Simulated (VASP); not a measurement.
# MnRu (P-6m2) in VASP: a series of runs, part 2 of 2

VASP 6.6.1. Earlier steps stand in the parts before.

## Step 5: Single point, PBEsol, collinear spin, typed start (volume scaled by 0.94, PAW files)

The input, INCAR:

```
PREC     = Accurate       # precision mode
ENCUT    = 520            # plane-wave cutoff, eV
EDIFF    = 1E-6           # SCF threshold, eV
ISMEAR   = -1             # smearing method
SIGMA    = 0.05           # smearing width, eV
LREAL    = False          # projectors in reciprocal space
LASPH    = True           # aspherical terms in the spheres
NELM     = 150            # most SCF steps
ALGO     = Normal         # electronic algorithm
ISIF     = 2              # what is computed and relaxed
LWAVE    = False          # write WAVECAR
LCHARG   = False          # write CHGCAR
ISPIN    = 2              # spin polarisation
MAGMOM   = 4 1.5          # initial moments
LORBIT   = 11             # projections on sites
LMAXMIX  = 4              # l up to which the mixer works
GGA      = PS             # functional
NBANDS   = 24             # bands
```

The input, KPOINTS:

```
Automatic mesh
0
Gamma
  13 13 7
```

The input, POSCAR:

```
MnRu
1.0
    2.5716282044      0.0000000000      0.0000000000
   -1.2858141022      2.2270953541      0.0000000000
    0.0000000000      0.0000000000      3.9825143290
Mn Ru
1 1
Direct
    0.6666666667      0.3333333333      0.5000000000
    0.3333333333      0.6666666667      0.0000000000
```

Potentials or basis: VASP PAW PBE potentials, release 64 (Mn_pv, Ru_pv).

Command:

```sh
cat potpaw_PBE.64/Mn_pv/POTCAR potpaw_PBE.64/Ru_pv/POTCAR > POTCAR
mpirun -np 1 vasp_std > vasp.out
```

OUTCAR:

```text
PREC = Accurate
   ENCUT = 520
   EDIFF = 1E-6
   ISMEAR = -1
   LREAL = False
   LASPH = True
   NELM = 150
   ISIF = 2
   ISPIN = 2
   LORBIT = 11
   GGA = PS

 ion  position               nearest neighbor table
   1  0.667  0.333  0.500-   2 2.48   2 2.48   2 2.48   2 2.48   2 2.48   2 2.48
   2  0.333  0.667  0.000-   1 2.48   1 2.48   1 2.48   1 2.48   1 2.48   1 2.48

  LATTYP: Found a hexagonal cell.
 ALAT       =     2.5716282044
 C/A-ratio  =     1.5486353440

  Lattice vectors:

 A1 = (   2.5716282044,   0.0000000000,   0.0000000000)
 A2 = (  -1.2858141022,   2.2270953541,   0.0000000000)
 A3 = (   0.0000000000,   0.0000000000,   3.9825143290)

Analysis of symmetry for initial positions (statically):
=====================================================================
 Subroutine PRICEL returns:
 Original cell was already a primitive cell.

 Routine SETGRP: Setting up the symmetry group for a
 hexagonal supercell.

 Subroutine GETGRP returns: Found 12 space group operations
 (whereof 12 operations were pure point group operations)
[... 837 lines left out ...]

 spin component 2

 k-point     1 :       0.0000    0.0000    0.0000
  band No.  band energies     occupation
      1     -35.2647      1.00000
      2     -34.8935      1.00000
      3     -34.8935      1.00000
      4     -30.2486      1.00000
      5     -29.6914      1.00000
      6     -29.6914      1.00000
[... 637 lines left out ...]
     23      33.2238      0.00000
     24      33.7164      0.00000

 [... further k-points ...]
[... 5 lines left out ...]
  --------------------------------------------------------------------------------------
  -------------------------------------------------------------------------------------
  Total        2.3720956      2.3720956      2.6515165     -0.0000000      0.0000000      0.0000000
  in kB      166.6243368    166.6243368    186.2518417     -0.0000000      0.0000000      0.0000000
  external PRESSURE =     173.1668385 kB  Pullay stress =       0.0000000 kB

 VOLUME and BASIS-vectors are now :
 -----------------------------------------------------------------------------
  energy-cutoff  :      520.00
  volume of cell :       22.81
      direct lattice vectors                 reciprocal lattice vectors
     2.571628204  0.000000000  0.000000000     0.388858700  0.224507675  0.000000000
    -1.285814102  2.227095354  0.000000000     0.000000000  0.449015350  0.000000000
     0.000000000  0.000000000  3.982514329     0.000000000  0.000000000  0.251097653

 POSITION                                       TOTAL-FORCE (eV/Angst)
 -----------------------------------------------------------------------------------
      1.28581      0.74237      1.99126         0.000000     -0.000000      0.000000
     -0.00000      1.48473      0.00000        -0.000000      0.000000      0.000000
 -----------------------------------------------------------------------------------
    total drift:                               -0.000001      0.000000      0.000000

  FREE ENERGIE OF THE ION-ELECTRON SYSTEM (eV)
  ---------------------------------------------------
  free  energy   TOTEN  =       -19.7831301124 eV

  energy  without entropy=      -19.7690201876  energy(sigma->0) =      -19.77607515

 total charge

# of ion       s       p       d       tot
------------------------------------------
    1        0.417   6.409   5.191  12.017
    2        0.469   6.392   6.091  12.952
--------------------------------------------------
tot          0.886  12.800  11.282  24.969

 magnetization (x)

# of ion       s       p       d       tot
------------------------------------------
    1        0.000   0.000   0.001   0.001
    2       -0.000  -0.000  -0.000  -0.000
--------------------------------------------------
tot         -0.000   0.000   0.001   0.001
```

OSZICAR:

```text
N       E                     dE             d eps       ncg     rms          rms(c)
DAV:   1     0.275633712907E+03    0.27563E+03   -0.15279E+04  8112   0.144E+03
DAV:   2    -0.117559482412E+02   -0.28739E+03   -0.27498E+03  8376   0.419E+02
DAV:   3    -0.204386875573E+02   -0.86827E+01   -0.86329E+01 10312   0.816E+01
DAV:   4    -0.205013651116E+02   -0.62678E-01   -0.62672E-01  8304   0.700E+00
DAV:   5    -0.205020936732E+02   -0.72856E-03   -0.72856E-03  9008   0.722E-01    0.277E+01
DAV:   6    -0.266963320303E+02   -0.61942E+01   -0.56826E+01  8880   0.572E+01    0.318E+01
DAV:   7    -0.201888890520E+02    0.65074E+01   -0.67108E+01  9272   0.490E+01    0.911E+00
DAV:   8    -0.197589587695E+02    0.42993E+00   -0.24387E+00  9000   0.117E+01    0.353E+00
DAV:   9    -0.197844084740E+02   -0.25450E-01   -0.61724E-02  8824   0.207E+00    0.162E+00
DAV:  10    -0.197828376489E+02    0.15708E-02   -0.16128E-02  9680   0.785E-01    0.889E-01
DAV:  11    -0.197830390770E+02   -0.20143E-03   -0.12425E-02  9600   0.594E-01    0.157E-01
DAV:  12    -0.197831248442E+02   -0.85767E-04   -0.41966E-04  8864   0.151E-01    0.431E-02
DAV:  13    -0.197831284020E+02   -0.35578E-05   -0.64157E-05 10632   0.415E-02    0.201E-02
DAV:  14    -0.197831303725E+02   -0.19705E-05   -0.57802E-06  8664   0.175E-02    0.811E-03
DAV:  15    -0.197831301124E+02    0.26013E-06   -0.18306E-06  4312   0.719E-03
   1 F= -.19783130E+02 E0= -.19776075E+02  d E =-.141099E-01  mag=     0.0002
```

stdout:

```text
POSCAR found type information on POSCAR MnRu
 POSCAR found :  2 types and       2 ions
 scaLAPACK will be used
 -----------------------------------------------------------------------------
|                                                                             |
|                                                                             |
|     You enforced a specific xc type in the INCAR file but a different       |
|     I HOPE YOU KNOW WHAT YOU ARE DOING!                                     |
|                                                                             |
 -----------------------------------------------------------------------------

 LDA part: xc-table for (Slater+PW92), standard interpolation
 POSCAR, INCAR and KPOINTS ok, starting setup
 FFT: planning ... GRIDC
 FFT: planning ... GRID_SOFT
 FFT: planning ... GRID
 WAVECAR not read
 entering main loop
```

It took 54 s on 1 thread of AMD EPYC 9R45 (Zen 5), shared host; peak memory 0.16 GiB.

What came out:

* Free energy: -19.7831 eV
* Pressure: 17.3 GPa
* Band gap on the k mesh: none (metal or under the smearing width)
* Net moment: 0.00 μB per cell
* Valence electrons inside the program's atomic spheres: Mn 12.02; Ru 12.95

Stress tensor (GPa, compression positive):
```
16.66  0.00  0.00
 0.00 16.66  0.00
 0.00  0.00 18.63
```

Caveat: the starting moments collapsed, and a magnetic state may lie lower; so large a pressure means that the cell lies far from this level's equilibrium, or that cutoff or potentials fall short; the potentials were made for another functional, which shifts forces and pressure.
